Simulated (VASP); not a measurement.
# A VASP study of TlIr (MS2): structure first, properties next, part 5 of 5

Wanted: the relaxed cell of TlIr and its properties. The cell is invented: it takes the structure of a Materials Project entry for LiTlPd2 (space group 139 there), with some of its atoms replaced by other elements, volume scaled by an estimate. It may not be a known or stable phase. The atoms of the start are displaced at random from the sites of a P4/mmm cell.

VASP 6.6.1, plane waves and PAW; the level of theory is named at each step.

Still holding for the runs below: The k-mesh is coarse for a metal.

So far. Step 7 (Vibrations at Γ (MS2)): The three acoustic modes lie within 0.2 cm⁻¹ of zero, and all others are real. By the characters of their eigenvectors the optical modes sort into (cm⁻¹) infrared active: Eu 113, A2u 151. Step 8 (Electric field gradients (MS2)): The largest gradient, -115.50 V/Å², sits on Tl1; the stable nuclei of Tl have no quadrupole moment in their ground state, so NMR and NQR don't see it. The relaxed cell has a = 3.075, c = 3.706 Å (conventional setting).

### Step 9. Band structure (MS2 + SOC)

This step: MS2, spin-orbit coupling; plane waves and PAW (Tl_d, Ir); invented cell (VASP 6.6.1).

The mesh alone shows little of the dispersion and can miss band extrema, so KPOINTS_OPT adds a path through the symmetry points after the self-consistent cycle. Spin-orbit coupling needs spinors and the noncollinear program, where each band holds one electron.

Input file INCAR:

```
SYSTEM = TlIr
PREC = Accurate
ENCUT = 400
EDIFF = 1E-06
NELM = 100
ISMEAR = 1
SIGMA = 0.2
LREAL = .FALSE.
ALGO = Normal
METAGGA = MS2
LASPH = .TRUE.
LNONCOLLINEAR = .TRUE.
MAGMOM = 0 0 0 0 0 0
NBANDS = 34
GGA_COMPAT = .FALSE.
LSORBIT = .TRUE.
LMAXMIX = 4
LORBIT = 11
LWAVE = .FALSE.
LCHARG = .FALSE.
```

Input file POSCAR:

```
TlIr
1.0
    3.0753958318      0.0000000000      0.0000000000
    0.0000000000      3.0753958318      0.0000000000
    0.0000000000      0.0000000000      3.7055933094
Tl Ir
1 1
Direct
    0.0000000000      0.0000000000      0.0000000000
    0.5000000000      0.5000000000      0.5000000000
```

Input file KPOINTS:

```
Automatic mesh
0
Gamma
5 5 4
0 0 0
```

Input file KPOINTS_OPT:

```
Line mode
16
Line-mode
Reciprocal
  0.00000000   0.00000000   0.00000000 GAMMA
  0.00000000   0.50000000   0.00000000 X

  0.00000000   0.50000000   0.00000000 X
  0.50000000   0.50000000   0.00000000 M

  0.50000000   0.50000000   0.00000000 M
  0.00000000   0.00000000   0.00000000 GAMMA

  0.00000000   0.00000000   0.00000000 GAMMA
  0.00000000   0.00000000   0.50000000 Z

  0.00000000   0.00000000   0.50000000 Z
  0.00000000   0.50000000   0.50000000 R

  0.00000000   0.50000000   0.50000000 R
  0.50000000   0.50000000   0.50000000 A

  0.50000000   0.50000000   0.50000000 A
  0.00000000   0.00000000   0.50000000 Z

  0.00000000   0.50000000   0.00000000 X
  0.00000000   0.50000000   0.50000000 R

  0.50000000   0.50000000   0.00000000 M
  0.50000000   0.50000000   0.50000000 A
```

Potentials, in the order of the species: Tl_d and Ir (PBE family, release 64).

On the command line:

```sh
mpirun -np 1 vasp_ncl
```

The log of the run:

```text
[... set-up lines as in an earlier step ...]
 entering main loop
       N       E                     dE             d eps       ncg     rms          rms(c)
DAV:   1     0.159071135522E+03    0.15907E+03   -0.86675E+03  1224   0.989E+02
DAV:   2     0.900637780230E+01   -0.15006E+03   -0.13895E+03  1234   0.298E+02
DAV:   3     0.402513328889E+01   -0.49812E+01   -0.48771E+01  1518   0.609E+01
DAV:   4     0.395304251281E+01   -0.72091E-01   -0.71948E-01  1472   0.692E+00
DAV:   5     0.395128115457E+01   -0.17614E-02   -0.17610E-02  1450   0.111E+00    0.211E+01
DAV:   6     0.264626701789E+02    0.22511E+02   -0.29850E+01  1260   0.590E+01    0.109E+01
DAV:   7     0.265938527561E+02    0.13118E+00   -0.70212E-01  1416   0.895E+00    0.659E+00
DAV:   8     0.266337636167E+02    0.39911E-01   -0.10212E-01  1416   0.336E+00    0.279E+00
DAV:   9     0.266349650029E+02    0.12014E-02   -0.12600E-02  1538   0.107E+00    0.582E-01
DAV:  10     0.266365535934E+02    0.15886E-02   -0.21421E-03  1310   0.492E-01    0.303E-01
DAV:  11     0.266372182905E+02    0.66470E-03   -0.19565E-03  1440   0.514E-01    0.472E-02
DAV:  12     0.266372144122E+02   -0.38783E-05   -0.87788E-05  1366   0.812E-02    0.182E-02
DAV:  13     0.266372133161E+02   -0.10961E-05   -0.21042E-06  1318   0.152E-02    0.119E-02
DAV:  14     0.266372128589E+02   -0.45725E-06   -0.50078E-07   778   0.726E-03
   1 F= 0.26637213E+02 E0= 0.26637934E+02  d E =-.216459E-02  mag=    -0.0000     0.0000     0.0000
 Start KPOINTS_OPT (optional k-point list driver)
k-point batch [1-18\144]
       N       E                     dE             ncg
DAV:   1     0.394998214139E+04   -0.94173E+03     1224
DAV:   2     0.988368225146E+03   -0.29616E+04     1234
DAV:   3     0.898518243535E+03   -0.89850E+02     1486
DAV:   4     0.897320588655E+03   -0.11977E+01     1448
DAV:   5     0.897285317870E+03   -0.35271E-01     1500
DAV:   6     0.897283862658E+03   -0.14552E-02     1488
DAV:   7     0.897283799969E+03   -0.62689E-04     1462
DAV:   8     0.897283796953E+03   -0.30164E-05     1360
DAV:   9     0.897283796793E+03   -0.15940E-06      902
[...]
k-point batch [127-144\144]
       N       E                     dE             ncg
DAV:   1     0.386970865341E+04   -0.11890E+05     1240
DAV:   2     0.125022085118E+04   -0.26195E+04     1232
DAV:   3     0.115047654732E+04   -0.99744E+02     1386
DAV:   4     0.114849571029E+04   -0.19808E+01     1544
DAV:   5     0.114844689776E+04   -0.48813E-01     1380
DAV:   6     0.114844499328E+04   -0.19045E-02     1482
DAV:   7     0.114844493191E+04   -0.61370E-04     1430
DAV:   8     0.114844492920E+04   -0.27080E-05     1270
DAV:   9     0.114844492906E+04   -0.13552E-06      850
```

Wall time 7.1 min (1 MPI rank of Intel Xeon Platinum 8488C (Sapphire Rapids), shared host); peak memory 0.22 GiB.

From OUTCAR (step 9):

```text
   k-points           NKPTS =     18   k-points in BZ     NKDIM =     18   number of bands    NBANDS=     34

   NELECT =      22.0000    total number of electrons

 E-fermi :   9.6220

 k-point     1 :       0.0000    0.0000    0.0000
  band No.  band energies     occupation
    ...
     16       6.4311      1.00000
     17       8.7017      1.00000
     18       8.7017      1.00000
     19       8.9294      1.00001
     20       8.9294      1.00001
     21       9.6496      0.38435
     22       9.6496      0.38435
     23      10.5066     -0.00000
     24      10.5066     -0.00000
     25      15.2127      0.00000
    ...

  Total        0.3709949      0.3709949     -0.0685470      0.0000000      0.0000000      0.0000000
  in kB       16.9597222     16.9597222     -3.1335681      0.0000000      0.0000000      0.0000000
  external PRESSURE =      10.2619587 kB  Pullay stress =       0.0000000 kB

  FREE ENERGIE OF THE ION-ELECTRON SYSTEM (eV)
  ---------------------------------------------------
  free  energy   TOTEN  =        26.6372128589 eV

  energy  without entropy=       26.6393774528  energy(sigma->0) =       26.63793439

 Spin-Orbit-Coupling matrix elements
 Ion:    1  E_soc:     -0.6581608
 Ion:    2  E_soc:     -0.7775978

 magnetization (x)
# of ion       s       p       d       tot
------------------------------------------
    1       -0.000  -0.000   0.000  -0.000
    2       -0.000   0.000   0.000   0.000
--------------------------------------------------
tot         -0.000   0.000   0.000  -0.000

 magnetization (y)
# of ion       s       p       d       tot
------------------------------------------
    1        0.000   0.000   0.000   0.000
    2       -0.000   0.000   0.000   0.000
--------------------------------------------------
tot          0.000   0.000   0.000   0.000

 magnetization (z)
# of ion       s       p       d       tot
------------------------------------------
    1       -0.000  -0.000  -0.000  -0.000
    2       -0.000  -0.000  -0.000  -0.000
--------------------------------------------------
tot         -0.000  -0.000  -0.000  -0.000

[... 7 parts as in an earlier step ...]

[... 10 further parts left out ...]
```

Numbers from this step:

```
bands                   : 34
irreducible k-points    : 18
free energy (TOTEN)     : 26.64 eV
energy at zero smearing : 26.64 eV
Fermi energy            : 9.622 eV
pressure                : 1.026 GPa
```

On-site spin-orbit energy by atom:

| atom | on-site spin-orbit energy (eV) |
| --- | --- |
| Tl1 | -0.658 |
| Ir2 | -0.778 |

The electronic bands at the labelled points (eV, zero at the Fermi level; # counts the bands kept):

| point | #7 | #8 | #9 | #10 | #11 | #12 | #13 | #14 |
| --- | --- | --- | --- | --- | --- | --- | --- | --- |
| Γ | -0.92 | -0.92 | -0.69 | -0.69 | 0.03 | 0.03 | 0.88 | 0.88 |
| 0.47 of the way | -2.53 | -2.53 | -1.26 | -1.26 | -0.64 | -0.64 | 1.66 | 1.66 |
| X | -3.47 | -3.47 | -1.99 | -1.99 | -0.88 | -0.88 | 1.33 | 1.33 |
| 0.47 of the way | -2.61 | -2.61 | -1.80 | -1.80 | -1.12 | -1.12 | 1.28 | 1.28 |
| M | -1.71 | -1.71 | -1.49 | -1.49 | -1.43 | -1.43 | 0.73 | 0.73 |
| 0.47 of the way | -2.53 | -2.53 | -1.77 | -1.77 | -1.19 | -1.19 | 2.72 | 2.72 |
| Γ | -0.92 | -0.92 | -0.69 | -0.69 | 0.03 | 0.03 | 0.88 | 0.88 |
| 0.47 of the way | -1.89 | -1.89 | -1.12 | -1.12 | -0.56 | -0.56 | -0.20 | -0.20 |
| Z | -2.47 | -2.47 | -1.64 | -1.64 | -1.02 | -1.02 | -0.34 | -0.34 |
| 0.53 of the way | -2.43 | -2.43 | -1.38 | -1.38 | -0.86 | -0.86 | -0.57 | -0.57 |
| R | -2.33 | -2.33 | -1.30 | -1.30 | -1.03 | -1.03 | -0.21 | -0.21 |
| 0.47 of the way | -1.98 | -1.98 | -0.60 | -0.60 | 1.04 | 1.04 | 1.18 | 1.18 |
| A | -1.57 | -1.57 | -0.64 | -0.64 | 0.77 | 0.77 | 3.97 | 3.97 |
| 0.53 of the way | -2.46 | -2.46 | -1.36 | -1.36 | -0.51 | -0.51 | -0.01 | -0.01 |
| Z | -2.47 | -2.47 | -1.64 | -1.64 | -1.02 | -1.02 | -0.34 | -0.34 |
| jump to X | -3.47 | -3.47 | -1.99 | -1.99 | -0.88 | -0.88 | 1.33 | 1.33 |
| 0.47 of the way | -3.09 | -3.09 | -1.67 | -1.67 | -0.80 | -0.80 | 1.08 | 1.08 |
| R | -2.33 | -2.33 | -1.30 | -1.30 | -1.03 | -1.03 | -0.21 | -0.21 |
| jump to M | -1.71 | -1.71 | -1.49 | -1.49 | -1.43 | -1.43 | 0.73 | 0.73 |
| 0.47 of the way | -1.42 | -1.42 | 0.23 | 0.23 | 1.01 | 1.01 | 1.14 | 1.14 |
| A | -1.57 | -1.57 | -0.64 | -0.64 | 0.77 | 0.77 | 3.97 | 3.97 |

Of the projections kept (Tl, Ir), the largest for each band there; the rest of the weight can lie on other orbitals:

| point | #7 | #8 | #9 | #10 | #11 | #12 | #13 | #14 |
| --- | --- | --- | --- | --- | --- | --- | --- | --- |
| Γ | Ir 0.96 | Ir 0.96 | Ir 0.97 | Ir 0.97 | Ir 0.97 | Ir 0.97 | Tl 0.58 | Tl 0.58 |
| X | Ir 0.97 | Ir 0.97 | Ir 0.96 | Ir 0.96 | Ir 1.00 | Ir 1.00 | Ir 0.96 | Ir 0.96 |
| M | Tl 0.55 | Tl 0.55 | Ir 0.89 | Ir 0.89 | Ir 0.87 | Ir 0.87 | Ir 0.97 | Ir 0.97 |
| Γ | Ir 0.96 | Ir 0.96 | Ir 0.97 | Ir 0.97 | Ir 0.97 | Ir 0.97 | Tl 0.58 | Tl 0.58 |
| Z | Ir 0.94 | Ir 0.94 | Ir 0.94 | Ir 0.94 | Ir 0.97 | Ir 0.97 | Ir 1.00 | Ir 1.00 |
| R | Ir 0.54 | Ir 0.54 | Ir 0.94 | Ir 0.94 | Ir 0.94 | Ir 0.94 | Ir 0.96 | Ir 0.96 |

At these settings, which differ from those of the relaxation, the cell is under a pressure of 1.0 GPa. Part of this is the spin-orbit coupling, so a relaxation with it would give a larger cell.

### Step 10. Self-consistent run (MS2), changed input

This step: MS2; plane waves and PAW (Tl_d, Ir); invented cell (VASP 6.6.1).

A single point gives energy, forces and stress at these settings. Some settings are moved from the usual, to see what they do.

Input file INCAR:

```
SYSTEM = TlIr
PREC = Accurate
ENCUT = 300
EDIFF = 1E-06
NELM = 100
ISMEAR = -5
SIGMA = 0.5
LREAL = .FALSE.
ALGO = Normal
METAGGA = MS2
LASPH = .TRUE.
NBANDS = 17
LORBIT = 11
LWAVE = .FALSE.
LCHARG = .FALSE.
ISIF = 2
```

POSCAR is that of step 9.

Input file KPOINTS:

```
Automatic mesh
0
Monkhorst-Pack
6 6 5
0 0 0
```

On the command line:

```sh
mpirun -np 1 vasp_std
```

The log of the run:

```text
[... set-up lines as in an earlier step ...]
 entering main loop
       N       E                     dE             d eps       ncg     rms          rms(c)
DAV:   1     0.103971604993E+03    0.10397E+03   -0.77413E+03   636   0.757E+02
DAV:   2     0.653683358598E+01   -0.97435E+02   -0.93948E+02   617   0.233E+02
DAV:   3     0.466857963807E+01   -0.18683E+01   -0.18441E+01   794   0.340E+01
DAV:   4     0.465589662750E+01   -0.12683E-01   -0.12721E-01   718   0.277E+00
DAV:   5     0.465567870967E+01   -0.21792E-03   -0.21814E-03   755   0.355E-01    0.190E+01
DAV:   6     0.271096389263E+02    0.22454E+02   -0.30533E+01   627   0.564E+01    0.967E+00
DAV:   7     0.272629712919E+02    0.15333E+00   -0.58805E-01   703   0.802E+00    0.591E+00
DAV:   8     0.273020415038E+02    0.39070E-01   -0.19833E-01   658   0.452E+00    0.606E-01
DAV:   9     0.273079242730E+02    0.58828E-02   -0.14967E-02   713   0.139E+00    0.374E-01
DAV:  10     0.273094187716E+02    0.14945E-02   -0.35532E-03   659   0.645E-01    0.559E-02
DAV:  11     0.273095088938E+02    0.90122E-04   -0.20710E-04   790   0.147E-01    0.215E-02
DAV:  12     0.273095440417E+02    0.35148E-04   -0.11685E-05   703   0.334E-02    0.645E-03
DAV:  13     0.273095362322E+02   -0.78095E-05   -0.18230E-06   425   0.124E-02    0.198E-03
DAV:  14     0.273095348846E+02   -0.13476E-05   -0.58291E-08   323   0.272E-03    0.284E-04
DAV:  15     0.273095348525E+02   -0.32116E-07   -0.96162E-09   316   0.893E-04
   1 F= 0.27309535E+02 E0= 0.27309535E+02  d E =0.000000E+00
 [... a notice as in an earlier step ...]
```

It took 22 s on 1 MPI rank; peak memory 0.13 GiB.

Parts of OUTCAR (step 10):

```text
   k-points           NKPTS =     18   k-points in BZ     NKDIM =     18   number of bands    NBANDS=     17

   ENCUT  =  300.0 eV  22.05 Ry    4.70 a.u.   4.34  4.34  5.23*2*pi/ulx,y,z

   NELECT =      22.0000    total number of electrons

 E-fermi :   9.5670

 k-point     1 :       0.0833    0.0833    0.0000
  band No.  band energies     occupation
    ...
      7       6.2570      2.00000
      8       6.5402      2.00000
      9       8.1559      2.00000
     10       8.8047      2.00000
     11       8.9852      2.00000
     12      11.9034      0.00000
     13      14.0634      0.00000
     14      15.3186      0.00000
     15      17.6176      0.00000
     16      23.6872      0.00000
    ...

  Total        0.3401711      0.3401711     -0.4710517      0.0000000      0.0000000      0.0000000
  in kB       15.5506364     15.5506364    -21.5337363      0.0000000      0.0000000      0.0000000
  external PRESSURE =       3.1891788 kB  Pullay stress =       0.0000000 kB

 POSITION                                       TOTAL-FORCE (eV/Angst)
 -----------------------------------------------------------------------------------
      0.00000      0.00000      0.00000         0.000000      0.000000      0.000000
      1.53770      1.53770      1.85280         0.000000      0.000000      0.000000
 -----------------------------------------------------------------------------------
    total drift:                                0.000000     -0.000000     -0.000000

  FREE ENERGIE OF THE ION-ELECTRON SYSTEM (eV)
  ---------------------------------------------------
  free  energy   TOTEN  =        27.3095348525 eV

  energy  without entropy=       27.3095348525  energy(sigma->0) =       27.30953485

[... 3 parts as in an earlier step ...]

[... 12 further parts left out ...]
```

The run converged; its settings lie outside those of the reference runs, so its numbers are set aside.

Against the sound run on this cell (electric field gradients (MS2)) the energy at zero smearing moves by +14.2 meV an atom and the pressure by +0.36 GPa.

Settings moved from the usual: shifted = True, ISMEAR = -5, SIGMA = 0.5 and ENCUT = 300.

With tetrahedra SIGMA is not used. The cutoff falls from 400 to 300 eV, which shrinks the basis; the stress suffers most (Pulay stress), and PAW energies need not rise evenly as the basis shrinks.

### Step 11. Results

```
relaxed volume                            : 17.52 Å³/atom
relaxed conventional cell a, b, c         : 3.075, 3.075, 3.706 Å
space group after relaxing, within 0.02 Å : P4/mmm (No. 123)
band gap                                  : none, a metal
DOS at the Fermi level                    : 0.682 states/eV/cell
highest zone-centre mode                  : 151 cm⁻¹
largest field gradient Vzz                : -115.50 V/Å² on Tl1
band gap (MS2 + SOC)                      : none, a metal
```

With MS2, TlIr relaxes to 17.52 Å³/atom in space group P4/mmm and comes out as a metal. Bands along the symmetry lines (MS2): Of the bands kept, 3 cross the Fermi level on this path. Vibrations at Γ (MS2): The highest mode in this list at Γ, 151.2 cm⁻¹, has its largest share on Ir (51 % of the kinetic energy). Band structure (MS2 + SOC): Of the bands kept, 6 cross the Fermi level on this path (spinor bands, one electron each). The k-sampling is coarse for a metal, so the Fermi level, pressures and the shape of the cell carry errors. Modes at Γ alone can't show that the crystal is stable at other wave vectors. No search among competing phases was made. All values are for a static lattice at zero temperature.

[Lines on the potential files, build, host, timing and source positions are cut from VASP's logs without a mark.]

[Logs are printed without paths, hosts, clocks, repeated set-up lines and the standing remarks that a program may print on its own settings, such as how far it seeks lower states.]

[Hosts, paths, dates, database ids (printed as entryN), source tags and the programs' standing remarks are cut or masked in the printed files.]

[A measured line is paired with the nearest computed mode of its activity, which favours agreement.]

[In band tables of VASP the shares of atoms and orbitals are scaled to a sum of 1 inside the atoms' spheres.]
